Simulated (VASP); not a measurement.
System: BN, space group P2_1/m.

Symmetry: Cmcm, No. 63, orthorhombic system. The conventional cell has a = 2.513 Å, b = 4.352 Å, c = 7.670 Å, α = 90.00°, β = 90.00°, γ = 90.00°. Nearest to N lie 3 B at 1.44 to 1.46 Å. Nearest to B lie 3 N at 1.44 to 1.46 Å. Farther neighbours and most contacts between anions are not listed. That group holds within 0.01 Å; judged at 0.001 Å it is P2_1/m (No. 11).

```
N B
1.0
     2.51273    0.00000    0.00000
    -1.25636    2.17609    0.00000
     0.00000    0.00000    7.66951
N B
2 2
Cartesian
  1.2550 0.7314 1.9174
  0.0014 1.4446 5.7521
  1.2546 0.7332 5.7521
  0.0018 1.4428 1.9174
```

Method: PBE, displaced atoms; plane waves and PAW (N, B) (VASP 6.6.1). Settings: mode (cm-1) 1341.99, amplitude -0.05, one of each group on, PAW datasets (N, B), PAW release PBE 64, 10×10×3 k-mesh, ENCUT 520 eV, ISMEAR 0, SIGMA 0.01 eV.

The database entry behind the starting cell differs from later determinations by our own check (about 0.3 % short, minor phase), so it need not match the best structure at ambient conditions.

Question: What does the calculation give for the Born effective charge?

Neutrality makes the Born charges add up to zero. The most electronegative element, N, alone carries negative charge. Symmetry leaves 2 kinds of site among the 4 atoms, and equivalent atoms share their principal values. Mean Born effective charge: N1 -1.99, B3 1.99 e.

Born effective charge (e), principal values of the symmetric part by kind of site:

| atom | atoms with these values | low | middle | high | mean |
| --- | --- | --- | --- | --- | --- |
| N1 | 2 | -2.77 | -2.66 | -0.55 | -1.99 |
| B3 | 2 | 0.55 | 2.66 | 2.77 | 1.99 |

In full for B3:

```
 2.77 -0.01  0.00
-0.01  2.66  0.00
 0.00  0.00  0.55
```

The run (VASP, dielectric response, PBE, BN, 4 atoms, k-mesh 10×10×3, cutoff 520 eV) took 4.2 min on 2 MPI ranks of AMD EPYC 7R13 (Zen 3), shared host.

[Lines on the potential files, build, host, timing and source positions are cut from VASP's logs without a mark.]

[Logs are printed without paths, hosts, clocks, repeated set-up lines and the standing remarks that a program may print on its own settings, such as how far it seeks lower states.]

[Hosts, paths, dates, database ids (printed as entryN), source tags and the programs' standing remarks are cut or masked in the printed files.]
